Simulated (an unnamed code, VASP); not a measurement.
# K2MnS2 in two plane-wave programs

Aim: how closely do two programs agree when they are given the same cell, functional and k mesh? The cell is taken from a series of VASP runs on this material, whose earlier steps may have relaxed, scaled or displaced it; both programs get it as it stands. Other levels of theory on this material are compared in a session of their own.

Program: the unnamed code. Level of theory: plane waves, with VASP 6.6.1 beside it; single point at PBEsol, DFT+U. Results are calculated unless marked as measured.

### Step 1. Set-up

The structure is orthorhombic, space group Ibam (No. 72). The conventional cell has a = 6.932 Å, b = 12.636 Å, c = 6.179 Å, α = 90.00°, β = 90.00°, γ = 90.00°. Mn has 4 S at 2.44 Å nearest. Nearest to K lie 6 S at 3.15 to 3.79 Å and 2 Mn at 3.40 Å and 2 K at 3.76 Å. S has 2 Mn at 2.44 Å and 6 K at 3.15 to 3.79 Å nearest. Farther neighbours and most contacts between anions are not listed.

### Step 2. VASP: single point, PBEsol, DFT+U

A single point gives forces, pressure and levels at one fixed geometry, so differences don't come from the geometry; what else differs is listed under the comparison.

Lines of VASP's logs that name or quote its potential files are left out.

File INCAR:

```
SYSTEM = K2MnS2
PREC = Accurate
ENCUT = 400
EDIFF = 1E-06
NELM = 150
ISMEAR = 1
SIGMA = 0.15
LREAL = .FALSE.
ALGO = Normal
GGA = PS
NBANDS = 58
ISPIN = 2
MAGMOM = 4 -4 0 0 0 0 0 0 0 0
LDAU = .TRUE.
LDAUTYPE = 2
LDAUL = 2 -1 -1
LDAUU = 1 0 0
LDAUJ = 0 0 0
LDAUPRINT = 1
LASPH = .TRUE.
LMAXMIX = 4
LORBIT = 11
LWAVE = .FALSE.
LCHARG = .FALSE.
KPAR = 8
```

File POSCAR:

```
K2MnS2
1.0
   -3.4660000000      6.3180000000      3.0895000000
    3.4660000000     -6.3180000000      3.0895000000
    3.4660000000      6.3180000000     -3.0895000000
Mn K S
2 4 4
Direct
    0.7500000000      0.7500000000      0.0000000000
    0.2500000000      0.2500000000      0.0000000000
    0.6478000000      0.1550000000      0.8028000000
    0.3522000000      0.8450000000      0.1972000000
    0.8522000000      0.6550000000      0.5072000000
    0.1478000000      0.3450000000      0.4928000000
    0.3965000000      0.3047000000      0.7012000000
    0.6035000000      0.6953000000      0.2988000000
    0.1035000000      0.8047000000      0.9082000000
    0.8965000000      0.1953000000      0.0918000000
```

File KPOINTS:

```
Automatic mesh
0
Gamma
6 6 6
0 0 0
```

Potentials, in the order of the species: Mn_pv, K_sv and S (PBE family, release 64).

Launch:

```sh
$ mpirun -np 8 vasp_std
```

Numbers of over 12 decimals in the logs are rounded to 6 here.

Log:

```text
[banner, memory and clock lines left out]
running    8 mpi-ranks, on    1 nodes
 distrk:  each k-point on    1 cores,    8 groups
 distr:  one band on    1 cores,    1 groups

 POSCAR found type information on POSCAR MnK S
 POSCAR found :  3 types and      10 ions
|                                                                             |
|           W    W    AA    RRRRR   N    N  II  N    N   GGGG   !!!           |
|           W    W   A  A   R    R  NN   N  II  NN   N  G    G  !!!           |
|           W    W  A    A  R    R  N N  N  II  N N  N  G       !!!           |
|           W WW W  AAAAAA  RRRRR   N  N N  II  N  N N  G  GGG   !            |
|           WW  WW  A    A  R   R   N   NN  II  N   NN  G    G                |
|           W    W  A    A  R    R  N    N  II  N    N   GGGG   !!!           |
|                                                                             |
|     For optimal performance we recommend to set                             |
|       NCORE = 2 up to number-of-cores-per-socket                            |
|     NCORE specifies how many cores store one orbital (NPAR=cpu/NCORE).      |
|     This setting can greatly improve the performance of VASP for DFT.       |
|     The default, NCORE=1 might be grossly inefficient on modern             |
|     multi-core architectures or massively parallel machines. Do your        |
|     Unfortunately you need to use the default for GW and RPA                |
|     calculations (for HF NCORE is supported but not extensively tested      |
|     yet).                                                                   |
|                                                                             |

|                                                                             |
|               ----> ADVICE to this user running VASP <----                  |
|                                                                             |
|     You enforced a specific xc type in the INCAR file but a different       |
|     [... a line on the potential file left out ...]
|     I HOPE YOU KNOW WHAT YOU ARE DOING!                                     |
|                                                                             |

 LDA part: xc-table for (Slater+PW92), standard interpolation
 POSCAR, INCAR and KPOINTS ok, starting setup
 FFT: planning ... GRIDC
 FFT: planning ... GRID_SOFT
 FFT: planning ... GRID
 WAVECAR not read
 entering main loop
       N       E                     dE             d eps       ncg     rms          rms(c)
DAV:   1     0.664136610825E+03    0.66414E+03   -0.37221E+04 11920   0.115E+03
DAV:   2     0.805059925708E+01   -0.65609E+03   -0.63034E+03 11880   0.349E+02
DAV:   3    -0.520747238280E+02   -0.60125E+02   -0.59678E+02 15840   0.995E+01
DAV:   4    -0.540440728748E+02   -0.19693E+01   -0.19598E+01 14024   0.169E+01
DAV:   5    -0.541850694963E+02   -0.14100E+00   -0.14094E+00 18632   0.361E+00    0.171E+01
DAV:   6    -0.510911837741E+02    0.30939E+01   -0.36723E+01 13318   0.345E+01    0.197E+01
DAV:   7    -0.504575581332E+02    0.63363E+00   -0.75296E+00 13216   0.184E+01    0.105E+01
DAV:   8    -0.504976922475E+02   -0.40134E-01   -0.10598E+00 13432   0.361E+00    0.586E+00
DAV:   9    -0.504590734235E+02    0.38619E-01   -0.32137E-01 14410   0.314E+00    0.139E+00
DAV:  10    -0.504726381780E+02   -0.13565E-01   -0.65447E-02 14384   0.123E+00    0.695E-01
DAV:  11    -0.504750180265E+02   -0.23798E-02   -0.65439E-03 13174   0.286E-01    0.262E-01
DAV:  12    -0.504764485460E+02   -0.14305E-02   -0.22955E-03 13912   0.194E-01    0.199E-01
DAV:  13    -0.504769504440E+02   -0.50190E-03   -0.32123E-04 14472   0.794E-02    0.126E-01
DAV:  14    -0.504771972008E+02   -0.24676E-03   -0.27862E-04 12120   0.569E-02    0.454E-02
DAV:  15    -0.504772232673E+02   -0.26067E-04   -0.36175E-05 12664   0.232E-02    0.165E-02
DAV:  16    -0.504772254714E+02   -0.22041E-05   -0.38698E-06 11256   0.101E-02    0.868E-03
DAV:  17    -0.504772266302E+02   -0.11588E-05   -0.28878E-06  9752   0.704E-03    0.264E-03
DAV:  18    -0.504772267934E+02   -0.16319E-06   -0.20703E-07  8080   0.257E-03
   1 F= -.50477227E+02 E0= -.50482789E+02  d E =0.166881E-01  mag=     0.0000
```

Parts of OUTCAR (step 2):

```text
ion  position               nearest neighbor table
   1  0.750  0.750  0.000-   9 2.44   8 2.44   7 2.44  10 2.44   2 3.09   2 3.09   3 3.40   4 3.40
                             6 3.40   5 3.40
   2  0.250  0.250  0.000-  10 2.44   8 2.44   7 2.44   9 2.44   1 3.09   1 3.09   3 3.40   4 3.40
                             5 3.40   6 3.40
   3  0.648  0.155  0.803-  10 3.15   8 3.24   1 3.40   2 3.40   6 3.76   6 3.76
   4  0.352  0.845  0.197-   9 3.15   7 3.24   1 3.40   2 3.40   5 3.76   5 3.76
   5  0.852  0.655  0.507-   8 3.15  10 3.24   2 3.40   1 3.40   4 3.76   4 3.76
   6  0.148  0.345  0.493-   7 3.15   9 3.24   1 3.40   2 3.40   3 3.76   3 3.76
   7  0.397  0.305  0.701-   1 2.44   2 2.44   6 3.15   4 3.24
   8  0.603  0.695  0.299-   1 2.44   2 2.44   5 3.15   3 3.24
   9  0.103  0.805  0.908-   1 2.44   2 2.44   4 3.15   6 3.24
  10  0.897  0.195  0.092-   2 2.44   1 2.44   3 3.15   5 3.24

  LATTYP: Found a body centered orthorhombic cell.
 ALAT       =     6.1790000000
 B/A-ratio  =     1.1218643793
 C/A-ratio  =     2.0449910989

 Subroutine GETGRP returns: Found  8 space group operations
 (whereof  4 operations were pure point group operations)

The static configuration has the point symmetry C_2h.
 The point group associated with its full space group is D_2h.

 Found     46 irreducible k-points:

   k-points           NKPTS =     46   k-points in BZ     NKDIM =     46   number of bands    NBANDS=     58

   dimension x,y,z NGX =    54 NGY =   54 NGZ =   54
   dimension x,y,z NGXF=   108 NGYF=  108 NGZF=  108

   ENCUT  =  400.0 eV  29.40 Ry    5.42 a.u.  12.79 12.79 12.79*2*pi/ulx,y,z

   NELECT =      86.0000    total number of electrons

 k-points in reciprocal lattice and weights: Automatic mesh
   0.00000000  0.00000000  0.00000000       0.005
   0.16666667  0.00000000 -0.00000000       0.019
   0.33333333 -0.00000000  0.00000000       0.019
   0.50000000  0.00000000 -0.00000000       0.009
   0.00000000  0.16666667  0.00000000       0.019
   0.16666667  0.16666667  0.00000000       0.037
   0.33333333  0.16666667  0.00000000       0.037
   0.50000000  0.16666667  0.00000000       0.037
  -0.33333333  0.16666667  0.00000000       0.037
[...]
-0.33333333 -0.33333333  0.33333333       0.009
   0.50000000  0.50000000  0.50000000       0.005

atom =   1  type =  1  l = 2

 onsite density matrix

spin component  1

  0.8910 -0.0000 -0.0000  0.0000 -0.0000
 -0.0000  0.9146  0.0000  0.0000  0.0000
 -0.0000  0.0000  0.8925  0.0000  0.0011
  0.0000  0.0000  0.0000  0.9040  0.0000
 -0.0000  0.0000  0.0011  0.0000  0.9164

spin component  2

  0.1104 -0.0000  0.0000 -0.0000 -0.0000
 -0.0000  0.1140 -0.0000 -0.0000  0.0000
  0.0000 -0.0000  0.0598  0.0000 -0.0014
 -0.0000 -0.0000  0.0000  0.1224 -0.0000
 -0.0000  0.0000 -0.0014 -0.0000  0.0473

 occupancies and eigenvectors

  o =  0.0471  v =  0.0000  0.0000  0.0000  0.0000  0.0000  0.0000 -0.0000  0.1067  0.0000  0.9943      0.0000  0.0000  0.0000  0.0000  0.0000  0.0000  0.0000  0.0000  0.0000  0.0000
  o =  0.0599  v =  0.0000  0.0000  0.0000  0.0000  0.0000  0.0000 -0.0000 -0.9943 -0.0000  0.1067      0.0000  0.0000  0.0000  0.0000  0.0000  0.0000  0.0000  0.0000  0.0000  0.0000
[...]
o =  0.8910  v =  0.0000  0.0000  0.0000  0.0000  0.0000  1.0000  0.0000  0.0000  0.0000  0.0000      0.0000  0.0000  0.0000  0.0000  0.0000  0.0000  0.0000  0.0000  0.0000  0.0000
  o =  0.8925  v =  0.0000  0.0000  0.0000  0.0000  0.0000  0.0000  0.0000  0.9989 -0.0000 -0.0460      0.0000  0.0000  0.0000  0.0000  0.0000  0.0000  0.0000  0.0000  0.0000  0.0000
  o =  0.9040  v =  0.0000  0.0000  0.0000  0.0000  0.0000  0.0000  0.0000  0.0000  1.0000 -0.0000      0.0000  0.0000  0.0000  0.0000  0.0000  0.0000  0.0000  0.0000  0.0000  0.0000
  o =  0.9146  v =  0.0000  0.0000  0.0000  0.0000  0.0000  0.0000  1.0000 -0.0000 -0.0000 -0.0000      0.0000  0.0000  0.0000  0.0000  0.0000  0.0000  0.0000  0.0000  0.0000  0.0000
  o =  0.9164  v =  0.0000  0.0000  0.0000  0.0000  0.0000  0.0000  0.0000  0.0460  0.0000  0.9989      0.0000  0.0000  0.0000  0.0000  0.0000  0.0000  0.0000  0.0000  0.0000  0.0000

 average (electrostatic) potential at core
       1 -72.1039       2 -72.1039       3 -35.3043       4 -35.3043       5 -35.3043
       6 -35.3043       7 -88.6348       8 -88.6348       9 -88.6349      10 -88.6349

 E-fermi :   1.5120

 spin component 1
 k-point     1 :       0.0000    0.0000    0.0000
  band No.  band energies     occupation
    ...
     39       0.4164      1.00000
     40       0.4982      1.00000
     41       1.0175      1.00002
     42       1.2785      1.02506
     43       1.3695      1.01919
     44       3.6740     -0.00000
     45       4.1342     -0.00000
     46       4.2936     -0.00000
     47       4.3093     -0.00000
     48       4.3452     -0.00000
    ...

 k-point     2 :       0.1667    0.0000   -0.0000
  band No.  band energies     occupation
    ...
     39       0.2212      1.00000
     40       0.6491      1.00000
     41       0.9021      1.00000
     42       1.2929      1.02934
     43       1.3935      0.98761
     44       3.9247     -0.00000
     45       4.1811     -0.00000
     46       4.2589     -0.00000
     47       4.2915     -0.00000
     48       4.3808     -0.00000
    ...

 k-point     3 :       0.3333   -0.0000    0.0000
  band No.  band energies     occupation
    ...
     39       0.3625      1.00000
     40       0.7082      1.00000
     41       0.7841      1.00000
     42       1.3395      1.03451
     43       1.4392      0.86206
     44       4.1006     -0.00000
     45       4.2254     -0.00000
     46       4.2621     -0.00000
     47       4.3022     -0.00000
     48       4.3777     -0.00000
    ...

 k-point     4 :       0.5000    0.0000   -0.0000
  band No.  band energies     occupation
    ...
     39       0.4506      1.00000
     40       0.6600      1.00000
     41       0.8071      1.00000
     42       1.3736      1.01523
     43       1.4528      0.80704
     44       4.1003     -0.00000
     45       4.2293     -0.00000
     46       4.2661     -0.00000
     47       4.3051     -0.00000
     48       4.3739     -0.00000
    ...

 k-point     5 :       0.0000    0.1667    0.0000
  band No.  band energies     occupation
    ...
     39       0.2503      1.00000
     40       0.6823      1.00000
     41       0.8993      1.00000
     42       1.2536      1.01756
     43       1.3910      0.99179
     44       4.0021     -0.00000
     45       4.1990     -0.00000
     46       4.2594     -0.00000
     47       4.3187     -0.00000
     48       4.3506     -0.00000
    ...

 k-point     6 :       0.1667    0.1667    0.0000
  band No.  band energies     occupation
    ...
     39       0.3728      1.00000
     40       0.7245      1.00000
     41       0.8016      1.00000
     42       1.3222      1.03521
     43       1.4420      0.85145
     44       4.1435     -0.00000
     45       4.2268     -0.00000
     46       4.2870     -0.00000
     47       4.3126     -0.00000
     48       4.3325     -0.00000
    ...

  Total       -2.6476501     -2.7649706     -4.3777079      0.0000000      0.0000000      0.0000000
  in kB      -15.6752620    -16.3698512    -25.9179706      0.0000000      0.0000000      0.0000000
  external PRESSURE =     -19.3210280 kB  Pullay stress =       0.0000000 kB

  energy-cutoff  :      400.00
  volume of cell :      270.62
      direct lattice vectors                 reciprocal lattice vectors
    -3.466000000  6.318000000  3.089500000     0.000000000  0.079138968  0.161838485
     3.466000000 -6.318000000  3.089500000     0.144258511  0.000000000  0.161838485
     3.466000000  6.318000000 -3.089500000     0.144258511  0.079138968  0.000000000

 POSITION                                       TOTAL-FORCE (eV/Angst)
 -----------------------------------------------------------------------------------
      0.00000      0.00000      4.63425        -0.000000     -0.000000     -0.000000
      0.00000      0.00000      1.54475        -0.000000     -0.000000     -0.000000
      1.07446      8.18560      0.00000         0.050395     -0.048470     -0.000000
      2.39154     -1.86760      3.08950        -0.050395      0.048470      0.000000
      1.07446      4.45040      3.08950         0.050395      0.048470     -0.000000
      2.39154      1.86760     -0.00000        -0.050395     -0.048470      0.000000
      2.11218      5.01017     -0.00000         0.264790      0.296445     -0.000000
      1.35382      1.30783      3.08950        -0.264790     -0.296445      0.000000
      5.57818      1.30783     -0.00000         0.264790     -0.296445      0.000000
     -2.11218      5.01017      3.08950        -0.264790      0.296445      0.000000
 -----------------------------------------------------------------------------------
    total drift:                                0.000000     -0.000000      0.000000

  FREE ENERGIE OF THE ION-ELECTRON SYSTEM (eV)
  ---------------------------------------------------
  free  energy   TOTEN  =       -50.4772267934 eV

  energy  without entropy=      -50.4939148471  energy(sigma->0) =      -50.48278948

 total charge
# of ion       s       p       d       tot
------------------------------------------
    1        0.267   6.225   4.951  11.443
    2        0.267   6.225   4.951  11.443
    3        1.960   5.563   0.032   7.555
    4        1.960   5.563   0.032   7.555
    5        1.960   5.563   0.032   7.555
    6        1.960   5.563   0.032   7.555
    7        1.312   2.391   0.000   3.704
    8        1.312   2.391   0.000   3.704
    9        1.312   2.391   0.000   3.704
   10        1.312   2.391   0.000   3.704
--------------------------------------------------
tot         13.623  44.269  10.031  67.922

 magnetization (x)
# of ion       s       p       d       tot
------------------------------------------
    1        0.030   0.051   4.057   4.138
    2       -0.030  -0.051  -4.057  -4.138
    3        0.000   0.000   0.000   0.000
    4        0.000   0.000   0.000   0.000
    5        0.000   0.000   0.000   0.000
    6        0.000   0.000   0.000   0.000
    7        0.000   0.000   0.000   0.000
    8        0.000   0.000   0.000   0.000
    9        0.000   0.000   0.000   0.000
   10        0.000   0.000   0.000   0.000
--------------------------------------------------
tot          0.000   0.000   0.000   0.000

[... 1 further part left out ...]
```

The run ends at a pressure of -1.93 GPa, with forces up to 0.40 eV/Å.

(Continued in part 2 of 2.)

[Lines on the potential files, build, host, timing and source positions are cut from VASP's logs without a mark.]

[Logs are printed without paths, hosts, clocks, repeated set-up lines and the standing remarks that a program may print on its own settings, such as how far it seeks lower states.]

[Hosts, paths, dates, database ids (printed as entryN), source tags and the programs' standing remarks are cut or masked in the printed files.]
